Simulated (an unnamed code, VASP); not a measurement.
# Cross-check of SiO2 between VASP and the unnamed code, part 2 of 2

Aim: how closely do two programs agree when they are given the same cell, functional and k mesh? The cell is taken from a series of runs on this material, whose earlier steps may have relaxed, scaled, displaced or heated it; both programs get it as it stands.

VASP 6.6.1 and the unnamed code.

So far. Step 5 (VASP: single point, PBE, pair 2): The run ends at a pressure of 16.39 GPa, with forces up to 0.85 eV/Å.

### Step 6. The unnamed code: single point, PBE, pair 2

Level of this step: the unnamed code beside VASP: Kohn-Sham DFT, plane waves, PBE (unnamed code).

The same cell, functional and mesh now go to the unnamed code, which takes its cutoff from its data sets.

The cell is taken from a series of runs on this material, whose earlier steps may have relaxed, scaled, displaced or heated it; both programs get it as it stands.

File input.yaml:

```yaml
crystal:
  lattice:
    - [4.8499145575, 0.0, 0.0]
    - [-2.4249572788, 4.2001492129, 0.0]
    - [0.0, 0.0, 5.3353045531]
  atoms:
    - { symbol: Si, position: [0.53027, 0.53027, 0.0] }
    - { symbol: Si, position: [0.0, 0.46973, 0.3333333333] }
    - { symbol: Si, position: [0.46973, 0.0, 0.6666666667] }
    - { symbol: O, position: [0.58646, 0.85404, 0.8810866667] }
    - { symbol: O, position: [0.14596, 0.73242, 0.5477533333] }
    - { symbol: O, position: [0.26758, 0.41354, 0.21442] }
    - { symbol: O, position: [0.85404, 0.58646, 0.1189133333] }
    - { symbol: O, position: [0.73242, 0.14596, 0.4522466667] }
    - { symbol: O, position: [0.41354, 0.26758, 0.78558] }
kpoints:
  mp_grid: { grid: [6, 6, 5] }
scf:
  occupations: { method: fixed }
hamiltonian:
  xc: pbe
  pseudopotentials: { kind: paw }
output:
  optics:
    e_range: [0, 14]
    de: 0.05
    sigma: 0.1
    nscf_kmesh: { grid: [6, 6, 4] }
    bands: { spectra_wanted_up_to: 14 }
```

On the command line:

```sh
dft run input.yaml --threads 4 --pin off --max-ram 8192MiB --backend cpu --events-out ev --progress --plain --runs-dir out
```

Numbers of over 12 decimals in the logs are rounded to 6 here.

What it wrote:

```text
[...]
Crystal: 9 atoms, lattice volume = 108.682 Å³
Basis set: ecut = 420 eV, 2099 PW (Γ)
Bands: 33, of which v1, the nominal top of the filled ones, is band 24 counted from 1 (23 counted from 0)
Symmetry: 6 space group operations
[...]
k-points: 27 of 180 (time reversal used)
[...]
--- Band table (eV; the first three rows and the last of 27) ---
  k-point 0: bands = [... 20 lower, 1.8591, 2.2094, 2.5711, 2.5711, 9.1829, 12.4510, 12.4510, 12.9477, ... 5 higher]
  k-point 1: bands = [... 20 lower, 1.8358, 2.3123, 2.6187, 2.7815, 9.5821, 12.3159, 12.4093, 12.5926, ... 5 higher]
  k-point 2: bands = [... 20 lower, 1.6693, 2.5639, 2.7894, 2.7900, 10.5739, 11.7237, 12.1426, 12.6080, ... 5 higher]
  k-point 26: bands = [... 20 lower, 1.9663, 2.2073, 2.2412, 2.4435, 12.4778, 12.7050, 13.0201, 13.3570, ... 5 higher]
[key lines of the parts left out:]
SCF converged after 8 iterations
Free energy (F): -5321.804139 eV
Fermi energy:    2.908549 eV
```

It took 44 s on 4 threads of Arm Neoverse V1, shared host; peak memory 0.98 GiB.

### Step 7. Side by side

Compared:

| quantity | unnamed code | VASP | difference |
| --- | --- | --- | --- |
| gap on the k mesh (eV) | 6.274 | 6.278 | -0.004 |

A gap on the mesh is an upper bound, since the band edges may lie between its points.

### Step 8. The unnamed code: single point, PBE, pair 3

With cell and atoms fixed, the geometry can't cause a difference; cores, projectors, grids and the points listed under the comparison can. The cell compared in this pair holds 110.95 Å³, against 108.68 Å³ for the pair before.

The cell is taken from a series of runs on this material, whose earlier steps may have relaxed, scaled, displaced or heated it; both programs get it as it stands.

input.yaml, as its differences from that of step 6:

```diff
@@ -2,5 +2,5 @@
   lattice:
-    - [4.8499145575, 0.0, 0.0]
-    - [-2.4249572788, 4.2001492129, 0.0]
-    - [0.0, 0.0, 5.3353045531]
+    - [4.8833633011, 0.0, 0.0]
+    - [-2.4416816505, 4.2291166746, 0.0]
+    - [0.0, 0.0, 5.3721009197]
   atoms:
```

What it wrote:

```text
[...]
Crystal: 9 atoms, lattice volume = 110.946 Å³
Basis set: ecut = 420 eV, 2171 PW (Γ)
Bands: 33, of which v1, the nominal top of the filled ones, is band 24 counted from 1 (23 counted from 0)
Symmetry: 6 space group operations
[...]
k-points: 27 of 180 (time reversal used)
[...]
--- Band table (eV; the first three rows and the last of 27) ---
  k-point 0: bands = [... 20 lower, 1.6910, 2.0249, 2.3911, 2.3911, 8.8504, 12.1472, 12.1472, 12.6233, ... 5 higher]
  k-point 1: bands = [... 20 lower, 1.6679, 2.1260, 2.4361, 2.5928, 9.2470, 12.0022, 12.1341, 12.2562, ... 5 higher]
  k-point 2: bands = [... 20 lower, 1.5058, 2.3740, 2.5971, 2.6016, 10.2322, 11.3799, 11.8874, 12.2869, ... 5 higher]
  k-point 26: bands = [... 20 lower, 1.7964, 2.0298, 2.0674, 2.2659, 11.9924, 12.4130, 12.6752, 12.9943, ... 5 higher]
[key lines of the parts left out:]
SCF converged after 8 iterations
Free energy (F): -5321.997544 eV
Fermi energy:    2.717602 eV
```

The job ended after 45 s (4 threads of Arm Neoverse V1, shared host; peak memory 1 GiB).

### Step 9. VASP: single point, PBE, pair 3

The same cell, functional and mesh now go to VASP, with its own data sets.

File INCAR:

```
SYSTEM = SiO2
PREC = Accurate
ENCUT = 520
EDIFF = 1E-06
NELM = 120
ISMEAR = 0
SIGMA = 0.01
LREAL = .FALSE.
ALGO = Normal
GGA = PE
NBANDS = 33
LORBIT = 11
LWAVE = .FALSE.
LCHARG = .FALSE.
ISIF = 2
LASPH = .TRUE.
GGA_COMPAT = .FALSE.
EFERMI = MIDGAP
KPAR = 2
```

File POSCAR:

```
SiO2
1.0
    4.8833633011      0.0000000000      0.0000000000
   -2.4416816505      4.2291166746      0.0000000000
    0.0000000000      0.0000000000      5.3721009197
Si O
3 6
Direct
    0.5302700000      0.5302700000      0.0000000000
    0.0000000000      0.4697300000      0.3333333333
    0.4697300000      0.0000000000      0.6666666667
    0.5864600000      0.8540400000      0.8810866667
    0.1459600000      0.7324200000      0.5477533333
    0.2675800000      0.4135400000      0.2144200000
    0.8540400000      0.5864600000      0.1189133333
    0.7324200000      0.1459600000      0.4522466667
    0.4135400000      0.2675800000      0.7855800000
```

File KPOINTS:

```
Automatic mesh
0
Gamma
6 6 5
0 0 0
```

PAW data sets: Si and O (PBE family, release 64).

On the command line:

```sh
mpirun -np 2 vasp_std
```

What it wrote:

```text
[... set-up lines as in an earlier step ...]
 entering main loop
       N       E                     dE             d eps       ncg     rms          rms(c)
DAV:   1     0.281273358567E+03    0.28127E+03   -0.25579E+04  1806   0.135E+03
DAV:   2    -0.628006110076E+02   -0.34407E+03   -0.33319E+03  2264   0.312E+02
DAV:   3    -0.804359968547E+02   -0.17635E+02   -0.17567E+02  2236   0.751E+01
DAV:   4    -0.806257460851E+02   -0.18975E+00   -0.18955E+00  2244   0.873E+00
[...]
DAV:  12    -0.708998319552E+02   -0.11046E-04   -0.20204E-05  2192   0.267E-02    0.104E-02
DAV:  13    -0.708998348544E+02   -0.28992E-05   -0.65437E-06  2220   0.144E-02    0.460E-03
DAV:  14    -0.708998352933E+02   -0.43892E-06   -0.57298E-07  1540   0.448E-03
   1 F= -.70899835E+02 E0= -.70899835E+02  d E =0.000000E+00
```

OUTCAR, selected parts (step 9):

```text
  Total        7.9571307      7.9571307      7.9952326      0.0000000     -0.0000000     -0.0000000
  in kB      114.9090435    114.9090435    115.4592732      0.0000000     -0.0000000     -0.0000000
  external PRESSURE =     115.0924534 kB  Pullay stress =       0.0000000 kB

 POSITION                                       TOTAL-FORCE (eV/Angst)
 -----------------------------------------------------------------------------------
      1.29475      2.24257      0.00000        -0.015049     -0.026066     -0.000000
     -1.14693      1.98654      1.79070        -0.015049      0.026066     -0.000000
      2.29386      0.00000      3.58140         0.030099      0.000000     -0.000000
      0.77860      3.61183      4.73329         0.228747      0.484628      0.257802
     -1.07556      3.09749      2.94259        -0.534074     -0.044213      0.257802
      0.29696      1.74891      1.15189         0.305327     -0.440415      0.257802
      2.73864      2.48021      0.63881         0.305327      0.440415     -0.257802
      3.22029      0.61728      2.42951         0.228747     -0.484628     -0.257802
      1.36612      1.13163      4.22022        -0.534074      0.044213     -0.257802
 -----------------------------------------------------------------------------------
    total drift:                                0.000013      0.000023      0.000001

  FREE ENERGIE OF THE ION-ELECTRON SYSTEM (eV)
  ---------------------------------------------------
  free  energy   TOTEN  =       -70.8998352933 eV

  energy  without entropy=      -70.8998352933  energy(sigma->0) =      -70.89983529

[... 1 part as in an earlier step ...]

[... 2 further parts left out ...]
[key lines of the parts left out:]
E-fermi :   4.3119
```

The run ends at a pressure of 11.51 GPa, with forces up to 0.59 eV/Å.

### Step 10. Differences

Both answers:

| quantity | unnamed code | VASP | difference |
| --- | --- | --- | --- |
| gap on the k mesh (eV) | 6.133 | 6.136 | -0.003 |

A gap on the mesh is an upper bound, since the band edges may lie between its points.

### Step 11. Summary of results

| Property | Result |
| --- | --- |
| difference in gap on the k mesh (single point, PBE, pair 1) | -0.0047 eV |
| difference in gap on the k mesh (single point, PBE, pair 2) | -0.0041 eV |
| difference in gap on the k mesh (single point, PBE, pair 3) | -0.0032 eV |

What this shows: The difference in gap on the k mesh is -0.0047 eV (single point, PBE, pair 1), within the 0.08 eV picked in this series as the mark of a large difference. 3 further pairs of this series are not shown here. Such differences can come from data sets, numerical settings and the points named under the comparisons, not from the functional's error against experiment.

[Lines on the potential files, build, host, timing and source positions are cut from VASP's logs without a mark.]

[Logs are printed without paths, hosts, clocks, repeated set-up lines and the standing remarks that a program may print on its own settings, such as how far it seeks lower states.]

[Hosts, paths, dates, database ids (printed as entryN), source tags and the programs' standing remarks are cut or masked in the printed files.]

[VASP runs that did not converge can be left out without a line of their own.]
